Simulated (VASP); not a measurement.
## Band-edge properties of AlAs (F-43m)

Aim: the gap of AlAs, the masses at its band edges and their response to strain. The start is a cell from a database of measured crystal structures.

Calculated with VASP 6.6.1; PBEsol; plane waves and PAW (Al, As), in the first sound run; inputs show where later runs differ.

### Step 1. Set-up

Symmetry: F-43m, No. 216, cubic system. The conventional cell has a = 5.661 Å, b = 5.661 Å, c = 5.661 Å, α = 90.00°, β = 90.00°, γ = 90.00°. Nearest to Al lie 4 As at 2.45 Å. Nearest to As lie 4 Al at 2.45 Å. Farther neighbours are not listed.

As a file:

```cif
data_structure
_symmetry_space_group_name_H-M 'F-43m'
_symmetry_Int_Tables_number 216
_cell_length_a 5.6608
_cell_length_b 5.6608
_cell_length_c 5.6608
_cell_angle_alpha 90.000
_cell_angle_beta 90.000
_cell_angle_gamma 90.000
_cell_volume 181.40
loop_
_atom_site_label
_atom_site_type_symbol
_atom_site_symmetry_multiplicity
_atom_site_Wyckoff_symbol
_atom_site_fract_x
_atom_site_fract_y
_atom_site_fract_z
_atom_site_occupancy
Al1 Al 4 a 0.00000 0.00000 0.00000 1
As1 As 4 d 0.25000 0.25000 0.75000 1
```

### Step 2. Relaxation of the atoms

The cell is kept as given; the atoms are relaxed first, so that no residual force shifts the band edges.

INCAR

```
SYSTEM = AlAs
PREC = Accurate
ENCUT = 400
EDIFF = 1E-06
NELM = 100
ISMEAR = 0
SIGMA = 0.02
LREAL = .FALSE.
ALGO = Normal
GGA = PS
NBANDS = 10
LORBIT = 11
LWAVE = .FALSE.
LCHARG = .FALSE.
KPAR = 4
IBRION = 2
NSW = 40
ISIF = 2
EDIFFG = -0.005
```

POSCAR

```
AlAs
1.0
    0.0000000000      2.8304000000      2.8304000000
    2.8304000000      0.0000000000      2.8304000000
    2.8304000000      2.8304000000      0.0000000000
Al As
1 1
Direct
    0.0000000000      0.0000000000      0.0000000000
    0.2500000000      0.2500000000      0.2500000000
```

KPOINTS

```
Automatic mesh
0
Gamma
8 8 8
0 0 0
```

The projector-augmented-wave data sets are Al and As (PBE family, release 64).

Run with:

```
$ mpirun -np 4 vasp_std
```

What it wrote:

```text
[banner, memory and clock lines left out]
running    4 mpi-ranks, on    1 nodes
 distrk:  each k-point on    1 cores,    4 groups
 distr:  one band on    1 cores,    1 groups

 POSCAR found type information on POSCAR AlAs
 POSCAR found :  2 types and       2 ions
|                                                                             |
|               ----> ADVICE to this user running VASP <----                  |
|                                                                             |
|     You enforced a specific xc type in the INCAR file but a different       |
|     [... a line on the potential file left out ...]
|     I HOPE YOU KNOW WHAT YOU ARE DOING!                                     |
|                                                                             |

 LDA part: xc-table for (Slater+PW92), standard interpolation
 POSCAR, INCAR and KPOINTS ok, starting setup
 FFT: planning ... GRIDC
 FFT: planning ... GRID_SOFT
 FFT: planning ... GRID
 WAVECAR not read
 entering main loop
       N       E                     dE             d eps       ncg     rms          rms(c)
DAV:   1     0.103164654173E+02    0.10316E+02   -0.27369E+03   588   0.490E+02
DAV:   2    -0.952033377930E+01   -0.19837E+02   -0.19244E+02   732   0.807E+01
DAV:   3    -0.103259124260E+02   -0.80558E+00   -0.80456E+00   730   0.173E+01
DAV:   4    -0.103308443653E+02   -0.49319E-02   -0.49317E-02   684   0.161E+00
DAV:   5    -0.103309306679E+02   -0.86303E-04   -0.86302E-04   680   0.202E-01    0.328E+00
DAV:   6    -0.101107357080E+02    0.22019E+00   -0.36327E-01   612   0.233E+00    0.187E+00
DAV:   7    -0.100636226703E+02    0.47113E-01   -0.17794E-01   702   0.174E+00    0.655E-01
DAV:   8    -0.100618702164E+02    0.17525E-02   -0.11090E-02   624   0.523E-01    0.925E-02
DAV:   9    -0.100618895151E+02   -0.19299E-04   -0.48344E-04   658   0.127E-01    0.457E-02
DAV:  10    -0.100619368522E+02   -0.47337E-04   -0.59380E-05   666   0.454E-02    0.612E-03
DAV:  11    -0.100619384044E+02   -0.15523E-05   -0.46694E-06   706   0.110E-02    0.518E-03
DAV:  12    -0.100619382921E+02    0.11234E-06   -0.17009E-06   396   0.581E-03
   1 F= -.10061938E+02 E0= -.10061938E+02  d E =-.100619E+02
 curvature:   0.00 expect dE= 0.000E+00 dE for cont linesearch  0.000E+00
 trial: gam= 0.00000 g(F)=  0.270E-47 g(S)=  0.000E+00 ort = 0.000E+00 (trialstep = 0.100E+01)
 search vector abs. value=  0.100E-09
 reached required accuracy - stopping structural energy minimisation
```

Wall time 3.6 s (4 MPI ranks of AMD EPYC 7R43, shared host); peak memory 0.49 GiB.

The logs omit lines about the potential files and the build; timing stands in the text.

From OUTCAR (step 2):

```text
ion  position               nearest neighbor table
   1  0.000  0.000  0.000-   2 2.45   2 2.45   2 2.45   2 2.45
   2  0.250  0.250  0.250-   1 2.45   1 2.45   1 2.45   1 2.45

  LATTYP: Found a face centered cubic cell.
 ALAT       =     5.6608000000

 Subroutine GETGRP returns: Found 24 space group operations
 (whereof 24 operations were pure point group operations)

The static configuration has the point symmetry T_d .

 Found     29 irreducible k-points:

   k-points           NKPTS =     29   k-points in BZ     NKDIM =     29   number of bands    NBANDS=     10

   dimension x,y,z NGX =    28 NGY =   28 NGZ =   28
   dimension x,y,z NGXF=    56 NGYF=   56 NGZF=   56

   ENCUT  =  400.0 eV  29.40 Ry    5.42 a.u.   6.53  6.53  6.53*2*pi/ulx,y,z

   NELECT =       8.0000    total number of electrons

 k-points in reciprocal lattice and weights: Automatic mesh
   0.00000000  0.00000000  0.00000000       0.002
   0.12500000  0.00000000  0.00000000       0.016
   0.25000000  0.00000000  0.00000000       0.016
   0.37500000  0.00000000  0.00000000       0.016
   0.50000000  0.00000000  0.00000000       0.008
   0.12500000  0.12500000  0.00000000       0.012
   0.25000000  0.12500000  0.00000000       0.047
   0.37500000  0.12500000  0.00000000       0.047
   0.50000000  0.12500000  0.00000000       0.047
[...]
-0.37500000  0.50000000  0.12500000       0.023
  -0.25000000  0.50000000  0.25000000       0.012

 average (electrostatic) potential at core
       1 -75.9420       2 -49.4153

 E-fermi :   3.8856

 k-point     1 :       0.0000    0.0000    0.0000
  band No.  band energies     occupation
      1      -8.0851      2.00000
      2       3.8027      2.00000
      3       3.8027      2.00000
      4       3.8027      2.00000
      5       5.7819      0.00000
      6       8.0644      0.00000
      7       8.0644      0.00000
      8       8.0644      0.00000
      9      12.5131      0.00000
    ...

 k-point     2 :       0.1250    0.0000    0.0000
  band No.  band energies     occupation
      1      -7.9316      2.00000
      2       2.3588      2.00000
      3       3.6410      2.00000
      4       3.6410      2.00000
      5       6.5414      0.00000
      6       8.3470      0.00000
      7       8.3470      0.00000
      8       8.4549      0.00000
      9      12.1641      0.00000
    ...

 k-point     3 :       0.2500    0.0000    0.0000
  band No.  band energies     occupation
      1      -7.5054      2.00000
      2       0.3925      2.00000
      3       3.3226      2.00000
      4       3.3226      2.00000
      5       6.3604      0.00000
      6       8.6815      0.00000
      7       8.6815      0.00000
      8      10.1824      0.00000
      9      12.0549      0.00000
    ...

  Total        0.2265884      0.2265884      0.2265884      0.0000000      0.0000000     -0.0000000
  in kB        8.0052477      8.0052477      8.0052477      0.0000000      0.0000000     -0.0000000
  external PRESSURE =       8.0052477 kB  Pullay stress =       0.0000000 kB

  energy-cutoff  :      400.00
  volume of cell :       45.35
      direct lattice vectors                 reciprocal lattice vectors
     0.000000000  2.830400000  2.830400000    -0.176653477  0.176653477  0.176653477
     2.830400000  0.000000000  2.830400000     0.176653477 -0.176653477  0.176653477
     2.830400000  2.830400000  0.000000000     0.176653477  0.176653477 -0.176653477

 POSITION                                       TOTAL-FORCE (eV/Angst)
 -----------------------------------------------------------------------------------
      0.00000      0.00000      0.00000        -0.000000     -0.000000     -0.000000
      1.41520      1.41520      1.41520         0.000000      0.000000      0.000000
 -----------------------------------------------------------------------------------
    total drift:                                0.000000      0.000000      0.000000

  FREE ENERGIE OF THE ION-ELECTRON SYSTEM (eV)
  ---------------------------------------------------
  free  energy   TOTEN  =       -10.0619382921 eV

  energy  without entropy=      -10.0619382921  energy(sigma->0) =      -10.06193829

 reached required accuracy - stopping structural energy minimisation

 total charge
# of ion       s       p       d       tot
------------------------------------------
    1        0.403   0.369   0.000   0.772
    2        1.197   1.683   0.024   2.905
--------------------------------------------------
tot          1.600   2.052   0.024   3.676

[... 3 further parts left out ...]
```

CONTCAR:

```
AlAs
   1.00000000000000
     0.0000000000000000    2.8304000000000000    2.8304000000000000
     2.8304000000000000    0.0000000000000000    2.8304000000000000
     2.8304000000000000    2.8304000000000000    0.0000000000000000
  Al              As
     1     1
Direct
     0.0000000000000000    0.0000000000000000    0.0000000000000000
     0.2500000000000000    0.2500000000000000    0.2500000000000000
```

The gap is read on the k-mesh alone, so it is an upper bound where the band edges lie off the mesh. The PAW data sets were made with PBE, which is usual practice but a small mismatch for other functionals. The run keeps the 24 symmetry operations of its start, so it cannot find a distortion of lower symmetry.

The forces vanish from the start, and no atom moves.

Numbers from this step:

* SCF cycles: 12
* electrons: 8
* bands: 10
* irreducible k-points: 29
* symmetry operations: 24
* free energy (TOTEN): -10.06 eV
* Fermi energy: 3.886 eV
* pressure: 0.8005 GPa
* metallic: no
* valence top at k: 0, 0, 0
* conduction bottom at k: 0.5, 0.5, 0
* least direct gap at k: 0, 0, 0
* gap on the k-mesh: 1.318 eV
* least direct gap on the k-mesh: 1.979 eV

### Step 3. Bands on a dense mesh

A dense even mesh and a path are solved together, since either alone can miss a band edge.

Changes to INCAR since step 2:

```diff
@@ -10,3 +10,3 @@
 GGA = PS
-NBANDS = 10
+NBANDS = 16
 LORBIT = 11
@@ -15,5 +15,2 @@
 KPAR = 4
-IBRION = 2
-NSW = 40
 ISIF = 2
-EDIFFG = -0.005
```

POSCAR is that of step 2.

KPOINTS

```
Automatic mesh
0
Gamma
12 12 12
0 0 0
```

KPOINTS_OPT

```
Line mode
24
Line-mode
Reciprocal
  0.00000000   0.00000000   0.00000000 GAMMA
  0.50000000   0.00000000   0.50000000 X

  0.50000000   0.00000000   0.50000000 X
  0.50000000   0.25000000   0.75000000 W

  0.50000000   0.25000000   0.75000000 W
  0.37500000   0.37500000   0.75000000 K

  0.37500000   0.37500000   0.75000000 K
  0.00000000   0.00000000   0.00000000 GAMMA

  0.00000000   0.00000000   0.00000000 GAMMA
  0.50000000   0.50000000   0.50000000 L

  0.50000000   0.50000000   0.50000000 L
  0.62500000   0.25000000   0.62500000 U

  0.62500000   0.25000000   0.62500000 U
  0.50000000   0.25000000   0.75000000 W

  0.50000000   0.25000000   0.75000000 W
  0.50000000   0.50000000   0.50000000 L

  0.50000000   0.50000000   0.50000000 L
  0.37500000   0.37500000   0.75000000 K

  0.62500000   0.25000000   0.62500000 U
  0.50000000   0.00000000   0.50000000 X
```

Run with:

```
$ mpirun -np 4 vasp_std
```

What it wrote:

```text
[banner, memory and clock lines left out]
running    4 mpi-ranks, on    1 nodes
 distrk:  each k-point on    1 cores,    4 groups
 distr:  one band on    1 cores,    1 groups

 POSCAR found type information on POSCAR AlAs
 POSCAR found :  2 types and       2 ions
 [... a notice as in an earlier step ...]

 LDA part: xc-table for (Slater+PW92), standard interpolation
 POSCAR, INCAR and KPOINTS ok, starting setup
 FFT: planning ... GRIDC
 FFT: planning ... GRID_SOFT
 FFT: planning ... GRID
 WAVECAR not read
 entering main loop
       N       E                     dE             d eps       ncg     rms          rms(c)
DAV:   1     0.106690894771E+02    0.10669E+02   -0.23511E+03  2320   0.294E+02
DAV:   2    -0.955478353506E+01   -0.20224E+02   -0.19287E+02  3080   0.679E+01
DAV:   3    -0.103265332050E+02   -0.77175E+00   -0.77089E+00  3040   0.120E+01
DAV:   4    -0.103318566968E+02   -0.53235E-02   -0.53233E-02  2944   0.118E+00
DAV:   5    -0.103319509180E+02   -0.94221E-04   -0.94221E-04  3120   0.151E-01    0.328E+00
DAV:   6    -0.101121970937E+02    0.21975E+00   -0.28862E-01  2824   0.145E+00    0.189E+00
DAV:   7    -0.100652481811E+02    0.46949E-01   -0.15198E-01  3016   0.113E+00    0.646E-01
DAV:   8    -0.100636114025E+02    0.16368E-02   -0.94915E-03  2760   0.355E-01    0.766E-02
DAV:   9    -0.100636440059E+02   -0.32603E-04   -0.41790E-04  2984   0.826E-02    0.464E-02
DAV:  10    -0.100636785979E+02   -0.34592E-04   -0.36412E-05  3048   0.224E-02    0.186E-02
DAV:  11    -0.100636899515E+02   -0.11354E-04   -0.17325E-05  2848   0.152E-02    0.738E-03
DAV:  12    -0.100636895745E+02    0.37702E-06   -0.85548E-07  2504   0.376E-03
   1 F= -.10063690E+02 E0= -.10063690E+02  d E =-.203281E-24
 Start KPOINTS_OPT (optional k-point list driver)
k-point batch [1-72\240]
       N       E                     dE             ncg
DAV:   1     0.836297488881E+03   -0.14414E+05     2320
DAV:   2    -0.529341714649E+03   -0.13656E+04     3072
DAV:   3    -0.576308717406E+03   -0.46967E+02     3032
DAV:   4    -0.576624310729E+03   -0.31559E+00     2976
DAV:   5    -0.576629939166E+03   -0.56284E-02     3104
DAV:   6    -0.576630078073E+03   -0.13891E-03     2992
DAV:   7    -0.576630081581E+03   -0.35073E-05     2752
DAV:   8    -0.576630081823E+03   -0.24241E-06     2392
[...]
k-point batch [217-240\240]
       N       E                     dE             ncg
DAV:   1     0.117017344418E+05   -0.58999E+04      776
DAV:   2     0.112651039299E+05   -0.43663E+03     1056
DAV:   3     0.112512100765E+05   -0.13894E+02      968
DAV:   4     0.112511054775E+05   -0.10460E+00      968
DAV:   5     0.112511033649E+05   -0.21126E-02     1024
DAV:   6     0.112511033109E+05   -0.54004E-04      984
DAV:   7     0.112511033095E+05   -0.13698E-05      912
DAV:   8     0.112511033094E+05   -0.97383E-07      728
```

The job ended after 26 s (4 MPI ranks; peak memory 0.68 GiB; 1.7 min of CPU time).

From OUTCAR (step 3):

```text
The static configuration has the point symmetry T_d .

 Found     72 irreducible k-points:

   k-points           NKPTS =     72   k-points in BZ     NKDIM =     72   number of bands    NBANDS=     16

   NELECT =       8.0000    total number of electrons

 E-fermi :   3.9369

 k-point     1 :       0.0000    0.0000    0.0000
  band No.  band energies     occupation
      1      -8.0866      2.00000
      2       3.8012      2.00000
      3       3.8012      2.00000
      4       3.8012      2.00000
      5       5.7808      0.00000
      6       8.0642      0.00000
      7       8.0642      0.00000
      8       8.0642      0.00000
      9      12.5127      0.00000
    ...

 k-point     2 :       0.0833    0.0000    0.0000
  band No.  band energies     occupation
      1      -8.0177      2.00000
      2       3.0072      2.00000
      3       3.7244      2.00000
      4       3.7244      2.00000
      5       6.3180      0.00000
      6       8.1731      0.00000
      7       8.2021      0.00000
      8       8.2021      0.00000
      9      12.4251      0.00000
    ...

  Total        0.2299332      0.2299332      0.2299332     -0.0000000      0.0000000      0.0000000
  in kB        8.1234176      8.1234176      8.1234176     -0.0000000      0.0000000      0.0000000
  external PRESSURE =       8.1234176 kB  Pullay stress =       0.0000000 kB

 POSITION                                       TOTAL-FORCE (eV/Angst)
 -----------------------------------------------------------------------------------
      0.00000      0.00000      0.00000         0.000000      0.000000      0.000000
      1.41520      1.41520      1.41520        -0.000000     -0.000000     -0.000000
 -----------------------------------------------------------------------------------
    total drift:                                0.000000      0.000000      0.000000

  FREE ENERGIE OF THE ION-ELECTRON SYSTEM (eV)
  ---------------------------------------------------
  free  energy   TOTEN  =       -10.0636895745 eV

  energy  without entropy=      -10.0636895745  energy(sigma->0) =      -10.06368957

 total charge
# of ion       s       p       d       tot
------------------------------------------
    1        0.403   0.369   0.000   0.772
    2        1.197   1.682   0.024   2.904
--------------------------------------------------
tot          1.600   2.051   0.024   3.676

[... 6 parts as in an earlier step ...]

[... 6 further parts left out ...]
```

Numbers from this step:

- bands: 16
- irreducible k-points: 72
- Fermi energy: 3.937 eV
- pressure: 0.8123 GPa
- least gap on mesh and path: 1.319 eV
- least direct gap on mesh and path: 1.980 eV

Electronic bands along the path, in eV, zero at the valence-band top; v1 is the highest filled band, c1 the lowest empty one:

```csv
point,v3,v2,v1,c1,c2,c3,c4
Γ,0.00,0.00,0.00,1.98,4.26,4.26,4.26
0.52 of the way,-3.38,-1.42,-1.42,2.42,3.60,6.98,6.98
X,-5.44,-2.19,-2.19,1.32,2.22,10.28,10.28
0.48 of the way,-5.30,-2.69,-2.54,2.32,3.25,8.20,8.94
W,-5.09,-3.22,-2.86,4.23,5.62,5.65,5.97
0.52 of the way,-5.14,-3.37,-2.30,2.99,5.01,6.72,7.40
K,-5.18,-3.46,-1.81,2.14,4.91,8.13,8.26
0.48 of the way,-3.84,-2.14,-0.51,3.66,4.98,5.23,5.86
Γ,0.00,0.00,0.00,1.98,4.26,4.26,4.26
0.48 of the way,-3.25,-0.45,-0.45,2.59,4.87,4.87,6.22
L,-5.60,-0.83,-0.83,2.08,4.63,4.63,7.58
0.48 of the way,-5.37,-2.41,-1.23,2.93,4.83,5.73,7.73
U,-5.18,-3.46,-1.81,2.14,4.91,8.13,8.26
0.48 of the way,-5.14,-3.37,-2.30,2.99,5.01,6.72,7.40
W,-5.09,-3.22,-2.86,4.23,5.62,5.65,5.97
0.52 of the way,-5.30,-2.63,-1.50,3.57,4.14,6.49,7.65
L,-5.60,-0.83,-0.83,2.08,4.63,4.63,7.58
0.48 of the way,-5.37,-2.41,-1.23,2.93,4.83,5.73,7.73
K,-5.18,-3.46,-1.81,2.14,4.91,8.13,8.26
jump to U,-5.18,-3.46,-1.81,2.14,4.91,8.13,8.26
0.52 of the way,-5.37,-2.71,-2.10,1.67,2.89,9.54,9.58
X,-5.44,-2.19,-2.19,1.32,2.22,10.28,10.28
```

Of the projections kept (Al, As), the largest for each band there; the rest of the weight can lie on other orbitals:

```csv
point,v3,v2,v1,c1,c2,c3,c4
Γ,As 0.93,As 0.93,As 0.93,As 0.64,Al 0.72,Al 0.72,Al 0.72
X,Al 0.52,As 0.77,As 0.77,As 0.57,Al 0.58,As 0.63,As 0.63
W,Al 0.56,As 0.81,As 0.72,As 0.98,As 0.63,Al 0.58,Al 0.53
K,Al 0.53,As 0.76,As 0.79,As 0.51,As 0.67,As 0.63,As 0.52
Γ,As 0.93,As 0.93,As 0.93,As 0.64,Al 0.72,Al 0.72,Al 0.72
L,As 0.56,As 0.84,As 0.84,Al 0.53,Al 0.55,Al 0.55,As 0.88
```

The electronic bands as a text plot (rows in eV, shown from -5.6 to 7.3 only):

```
    7.1 |  +++      +  +  +  ++              ++ +           +
    6.5 |            + +  ++          +      +   + +++
    6.0 |   +        ++    ++++             ++   +++       ++
    5.4 |  +          +  +  ++ +     +        +   +   +   ++ +
    4.9 | +          + ++    ++ +   +++++++++  +++ +   +++
    4.4 |+            +        ++++++     ++      + ++++ ++   +
    3.8 | ++++      ++       ++                  + +++
    3.3 |  +        +  +   ++  +                      +
    2.7 | + + ++   +      +     +   +++    +++  +      +  +++  +
    2.2 |+   ++ ++++    ++       +++   ++++   ++        ++   ++ +
    1.7 |      ++ +                                            +
    1.1 |        +                                              +
    0.6 |
    0.1 |*                     ******
   -0.5 | **                 ** ** * ***
   -1.0 | * *              **  *        *****         *****
   -1.6 |  * **          **   * *   *      * ***     *     ***
   -2.1 |      ****     *    * *                *   * *   *   ***
   -2.6 |   *      *****    *        *      *    *** *     *   *
   -3.2 |    *      *****  *  *              ** *****       * *
   -3.7 |                **  *        *        *             *
   -4.3 |     *             *          *
   -4.8 |      *          **
   -5.3 |       **********              *************************
         Γ       X    W  K        Γ      L     U  W     L   K|U X
```

At this level the gap is 1.32 eV.

The path shows an indirect gap of 1.32 eV (valence top at Γ, conduction bottom at X). The least direct gap is 1.98 eV.

(Part 1 of 7 ends here.)

[Lines on the potential files, build, host, timing and source positions are cut from VASP's logs without a mark.]

[Logs are printed without paths, hosts, clocks, repeated set-up lines and the standing remarks that a program may print on its own settings, such as how far it seeks lower states.]

[Hosts, paths, dates, database ids (printed as entryN), source tags and the programs' standing remarks are cut or masked in the printed files.]

[In band tables of VASP the shares of atoms and orbitals are scaled to a sum of 1 inside the atoms' spheres.]

[Gaps and slopes under strain along one axis are those of the sampled path and mesh points; where strain splits equal valleys, another of them can be the edge.]
